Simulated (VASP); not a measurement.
# CuPd (Cmmm) in VASP: single point with r2SCAN

Aim: the single point of CuPd with r2SCAN.

All numbers are computed with VASP 6.6.1; they aren't measurements. Logs are shortened: lines on timing, memory, paths and dates and some standing lists are left out, and cuts for length are marked.

## Step 1: The cell of the first run

Symmetry: Cmmm, No. 65, orthorhombic system. Conventional cell: a = 2.999 Å, b = 4.343 Å, c = 4.139 Å, α = 90.00°, β = 90.00°, γ = 90.00°. Within 3.4 Å of Cu (site symmetry mmm) lie 8 Pd at 2.56 to 3.00 Å and 6 Cu at 2.64 to 3.00 Å. Within 3.4 Å of Pd (site symmetry mmm) lie 8 Cu at 2.56 to 3.00 Å and 6 Pd at 2.64 to 3.00 Å.

## Step 2: Single point, r2SCAN

Contents of POSCAR:

```
CuPd
1.0
    1.4996159244     -2.1713257574      0.0000000000
    1.4996159244      2.1713257574      0.0000000000
    0.0000000000      0.0000000000      4.1391143714
Cu Pd
1 1
Direct
    0.0000000000      0.0000000000      0.0000000000
    0.5000000000      0.5000000000      0.5000000000
```

Contents of INCAR.step1:

```
SYSTEM = CuPd
PREC = Accurate
ENCUT = 520
ISMEAR = 0
SIGMA = 0.05
LREAL = .False.
LASPH = .True.
NELM = 60
NBANDS = 18
GGA = PE
ALGO = Normal
EDIFF = 1E-4
LWAVE = .True.
LCHARG = .False.
```

Contents of INCAR.step2:

```
SYSTEM = CuPd
PREC = Accurate
ENCUT = 520
EDIFF = 1E-6
ISMEAR = 0
SIGMA = 0.05
LREAL = .False.
LASPH = .True.
NELM = 60
ALGO = Normal
ISIF = 2
LWAVE = .False.
LCHARG = .False.
METAGGA = R2SCAN
LMIXTAU = .True.
NBANDS = 18
ISTART = 1
```

Contents of KPOINTS:

```
regular mesh
0
Gamma
  18 18 11
  0 0 0
```

Potentials or basis: VASP PAW PBE potentials, release 64 (Cu, Pd).

The run is started by

```console
> cat potpaw_PBE.64/Cu/POTCAR potpaw_PBE.64/Pd/POTCAR > POTCAR
> cp INCAR.step1 INCAR
> mpirun -np 1 vasp_std > vasp.out
> cp INCAR.step2 INCAR
> mpirun -np 1 vasp_std > vasp.out
```

OUTCAR:

```text
SYSTEM = CuPd
   PREC = Accurate
   ENCUT = 520
   EDIFF = 1E-6
   ISMEAR = 0
   LREAL = .False.
   LASPH = .True.
   NELM = 60
   ISIF = 2
   METAGGA = R2SCAN
   ISTART = 1

 ion  position               nearest neighbor table
   1  0.000  0.000  0.000-   2 2.56   2 2.56   2 2.56   2 2.56   2 3.00   2 3.00   2 3.00   2 3.00

   2  0.500  0.500  0.500-   1 2.56   1 2.56   1 2.56   1 2.56   1 3.00   1 3.00   1 3.00   1 3.00

  LATTYP: Found a base centered orthorhombic cell.
 ALAT       =     2.9992318488
 B/A-ratio  =     1.4479212457
 C/A-ratio  =     1.3800581549

  Lattice vectors:

 A1 = (   1.4996159244,  -2.1713257574,   0.0000000000)
 A2 = (   1.4996159244,   2.1713257574,   0.0000000000)
 A3 = (   0.0000000000,   0.0000000000,   4.1391143714)

Analysis of symmetry for initial positions (statically):
=====================================================================
 Subroutine PRICEL returns:
 Original cell was already a primitive cell.

 Routine SETGRP: Setting up the symmetry group for a
 base centered orthorhombic supercell.

 Subroutine GETGRP returns: Found  8 space group operations
 (whereof  8 operations were pure point group operations)
 out of a pool of  8 trial point group operations.

The static configuration has the point symmetry D_2h.

Analysis of symmetry for dynamics (positions and initial velocities):
=====================================================================
 Subroutine PRICEL returns:
 Original cell was already a primitive cell.

 Routine SETGRP: Setting up the symmetry group for a
 base centered orthorhombic supercell.

 Subroutine GETGRP returns: Found  8 space group operations
 (whereof  8 operations were pure point group operations)
 out of a pool of  8 trial point group operations.

The dynamic configuration has the point symmetry D_2h.

 Subroutine INISYM returns: Found  8 space group operations
 (whereof  8 operations are pure point group operations),
 and found     1 'primitive' translations

----------------------------------------------------------------------------------------

                                     Primitive cell

  volume of cell :      26.9552

  direct lattice vectors                    reciprocal lattice vectors
     1.499615924 -2.171325757  0.000000000     0.333418705 -0.230274061  0.000000000
     1.499615924  2.171325757  0.000000000     0.333418705  0.230274061  0.000000000
     0.000000000  0.000000000  4.139114371     0.000000000  0.000000000  0.241597576

  length of vectors
     2.638845101  2.638845101  4.139114371     0.405208806  0.405208806  0.241597576

  position of ions in fractional coordinates (direct lattice)
     0.000000000  0.000000000  0.000000000
     0.500000000  0.500000000  0.500000000

  ion indices of the primitive-cell ions
   primitive index   ion index
                 1           1
                 2           2

----------------------------------------------------------------------------------------

 KPOINTS: regular mesh

Automatic generation of k-mesh.
 Grid dimensions read from file:
 generate k-points for:   18   18   11

 Generating k-lattice:

  Cartesian coordinates                     Fractional coordinates (reciprocal lattice)
     0.018523261 -0.012793003  0.000000000     0.055555556 -0.000000000  0.000000000
     0.018523261  0.012793003  0.000000000    -0.000000000  0.055555556  0.000000000
     0.000000000  0.000000000  0.021963416     0.000000000  0.000000000  0.090909091

  Length of vectors
     0.022511600  0.022511600  0.021963416

  Shift w.r.t. Gamma in fractional coordinates (k-lattice)
     0.000000000  0.000000000  0.000000000

 Subroutine IBZKPT returns following result:
 ===========================================

 Found    546 irreducible k-points:

 Following reciprocal coordinates:
            Coordinates               Weight
  0.000000  0.000000  0.000000      1.000000
  0.055556  0.000000  0.000000      4.000000
  0.111111  0.000000  0.000000      4.000000
  0.166667  0.000000  0.000000      4.000000
  0.222222  0.000000  0.000000      4.000000
  0.277778  0.000000  0.000000      4.000000
[... 16 lines left out ...]
 -0.277778  0.055556  0.000000      4.000000
 -0.222222  0.055556  0.000000      4.000000
 [... further k-points ...]
   k-points           NKPTS =    546   k-points in BZ     NKDIM =    546   number of bands    NBANDS=     18
   number of dos      NEDOS =    301   number of ions     NIONS =      2
   total plane-waves  NPLWV =  12800
   dimension x,y,z NGX =    20 NGY =   20 NGZ =   32
   dimension x,y,z NGXF=    40 NGYF=   40 NGZF=   64
   ions per type =               1   1
   NGX,Y,Z   is equivalent  to a cutoff of  12.60, 12.60, 12.85 a.u.
   NGXF,Y,Z  is equivalent  to a cutoff of  25.20, 25.20, 25.71 a.u.
 SYSTEM =  CuPd
   PREC   = accura    normal or accurate (medium, high low for compatibility)
   ISTART =      1    job   : 0-new  1-cont  2-samecut
   ICHARG =      0    charge: 1-file 2-atom 10-const
   ISPIN  =      1    spin polarized calculation?
   LNONCOLLINEAR =      F non collinear calculations
   LSORBIT =      F    spin-orbit coupling
   LASPH  =      T    aspherical Exc in radial PAW
   ENCUT  =  520.0 eV  38.22 Ry    6.18 a.u.   4.91  4.91  7.70*2*pi/ulx,y,z
   NELM   =     60;   NELMIN=  2; NELMDL=  0     # of ELM steps
   EDIFF  = 0.1E-05   stopping-criterion for ELM
   LREAL  =      F    real-space projection
   EDIFFG = 0.1E-04   stopping-criterion for IOM
   NSW    =      0    number of steps for IOM
   IBRION =     -1    ionic relax: 0-MD 1-quasi-New 2-CG
   NFREE  =      0    steps in history (QN), initial steepest desc. (CG)
   ISIF   =      2    stress and relaxation
   ISYM   =      2    0-nonsym 1-usesym 2-fastsym
   POTIM  = 0.5000    time-step for ionic-motion
   TEBEG  =    0.0;   TEEND  =   0.0 temperature during run
   PSTRESS=    0.0 pullay stress
   NELECT =      21.0000    total number of electrons
   NUPDOWN=      -1.0000    fix difference up-down
   EMIN   =  10.00;   EMAX   =-10.00  energy-range for DOS
   EFERMI =   0.00;   METHOD = LEGACY
   ISMEAR =     0;   SIGMA  =   0.05  broadening in eV -4-tet -1-fermi 0-gaus
   EFERMI_NEDOS =   21; number of points for ismear=-14 and -15
   IALGO  =     38    algorithm
   IMIX   =      4    mixing-type and parameters
     AMIX     =   0.40;   BMIX     =  1.00
     AMIX_MAG =   1.60;   BMIX_MAG =  1.00
  volume/ion in A,a.u.               =      13.48        90.95
  Fermi-wavevector in a.u.,A,eV,Ry     =   1.506377  2.846640 30.873969  2.269173
  Thomas-Fermi vector in A             =   2.617103
   LORBIT       =      0    0 simple, 1 ext, 2 COOP (PROOUT), +10 PAW based schemes
   METAGGA = R2SCAN    functional components
   LHFCALC =     F    Hartree Fock is set to
   AEXX    =    0.0000 exact exchange contribution
   IVDW    =     0    specifies the selected vdW correction
   LEPSILON=     F    determine dielectric tensor
   LRPA    =     F    only Hartree local field effects (RPA)
 non-spin polarized calculation
 Gauss-broadening in eV      SIGMA  =   0.05
  energy-cutoff  :      520.00
  volume of cell :       26.96
 maximum number of plane-waves:       749
   NGX =  9   NGY =  9   NGZ = 15

 number of electron      21.0000019 magnetization

 Free energy of the ion-electron system (eV)
  ---------------------------------------------------
  ext. energy  EPLUGINS =         0.00000000
  ---------------------------------------------------
  free energy    TOTEN  =       -33.83997475 eV

  energy without entropy =      -33.83892327  energy(sigma->0) =      -33.83944901

 E-fermi :   8.3175     XC(G=0): -13.8140

 val. band max:        8.3131913850   @ k =  -0.3889   0.2778   0.0000
 cond. band min:       8.3180420228   @ k =  -0.3889   0.0556   0.3636
 fundamental gap:      0.0048506378
 Fermi energy:         8.3174714641

 k-point     1 :       0.0000    0.0000    0.0000
  band No.  band energies     occupation
      1       0.2254      2.00000
      2       3.1622      2.00000
      3       4.3366      2.00000
      4       5.3876      2.00000
      5       5.5750      2.00000
      6       5.8394      2.00000
[... 10 lines left out ...]
     17      30.6593      0.00000
     18      30.9854      0.00000

 k-point     2 :       0.0556    0.0000    0.0000
  band No.  band energies     occupation
      1       0.3143      2.00000
      2       3.2245      2.00000
      3       4.3545      2.00000
      4       5.3787      2.00000
      5       5.5852      2.00000
      6       5.8507      2.00000
[... 10 lines left out ...]
     17      30.7052      0.00000
     18      31.2757      0.00000

 k-point     3 :       0.1111    0.0000    0.0000
  band No.  band energies     occupation
      1       0.5766      2.00000
      2       3.3987      2.00000
      3       4.4022      2.00000
      4       5.3465      2.00000
      5       5.5924      2.00000
      6       5.9152      2.00000
[... 10 lines left out ...]
     17      29.8421      0.00000
     18      30.9631      0.00000

 k-point     4 :       0.1667    0.0000    0.0000
  band No.  band energies     occupation
      1       0.9976      2.00000
      2       3.6382      2.00000
      3       4.4749      2.00000
      4       5.2696      2.00000
      5       5.5661      2.00000
      6       6.0829      2.00000
[... 375 lines left out ...]
      4       4.8837      2.00000
      5       5.3680      2.00000
      6       5.4608      2.00000
[... 10 lines left out ...]
     17      26.3804      0.00000
     18      27.5747      0.00000

 k-point    23 :      -0.2778    0.0556    0.0000
  band No.  band energies     occupation
      1       2.0248      2.00000
      2       4.0214      2.00000
      3       4.7003      2.00000
      4       4.8464      2.00000
      5       5.4270      2.00000
      6       5.5743      2.00000
[... 10 lines left out ...]
     17      27.4104      0.00000
     18      28.3518      0.00000

 k-point    24 :      -0.2222    0.0556    0.0000
  band No.  band energies     occupation
      1       1.4081      2.00000
      2       3.8436      2.00000
      3       4.6402      2.00000
      4       5.0917      2.00000
      5       5.4795      2.00000
      6       5.7768      2.00000
[... 10 lines left out ...]
     17      27.7529      0.00000
     18      30.0659      0.00000

 [... further k-points ...]

------------------------ aborting loop because EDIFF is reached ----------------------------------------

  FORCE on cell =-STRESS in cart. coord.  units (eV):
  Direction    XX          YY          ZZ          XY          YZ          ZX
  --------------------------------------------------------------------------------------
  -------------------------------------------------------------------------------------
  Total        0.1676927     -0.0022183      0.1633862      0.0000000      0.0000000      0.0000000
  in kB        9.9674074     -0.1318508      9.7114398      0.0000000      0.0000000      0.0000000
  external PRESSURE =       6.5156655 kB  Pullay stress =       0.0000000 kB

 VOLUME and BASIS-vectors are now :
 -----------------------------------------------------------------------------
  energy-cutoff  :      520.00
  volume of cell :       26.96
      direct lattice vectors                 reciprocal lattice vectors
     1.499615924 -2.171325757  0.000000000     0.333418705 -0.230274061  0.000000000
     1.499615924  2.171325757  0.000000000     0.333418705  0.230274061  0.000000000
     0.000000000  0.000000000  4.139114371     0.000000000  0.000000000  0.241597576

 POSITION                                       TOTAL-FORCE (eV/Angst)
 -----------------------------------------------------------------------------------
      0.00000      0.00000      0.00000        -0.000000     -0.000000      0.000000
      1.49962      0.00000      2.06956         0.000000      0.000000      0.000000
 -----------------------------------------------------------------------------------
    total drift:                                0.000000      0.000000      0.000000

  FREE ENERGIE OF THE ION-ELECTRON SYSTEM (eV)
  ---------------------------------------------------
  free  energy   TOTEN  =       -33.8399747524 eV

  energy  without entropy=      -33.8389232720  energy(sigma->0) =      -33.83944901
```

Run time: 5.5 min. Hardware: 1 thread of Intel Xeon 6975P-C (Granite Rapids), shared host; peak memory 0.38 GiB.

Results:

- Free energy: -33.8400 eV
- Pressure: 0.7 GPa
- Band gap on the k mesh: zero (an odd number of electrons rules out a gap without spin polarisation)

Caveat: the PAW data sets were made with another functional, which shifts forces and pressure a little.
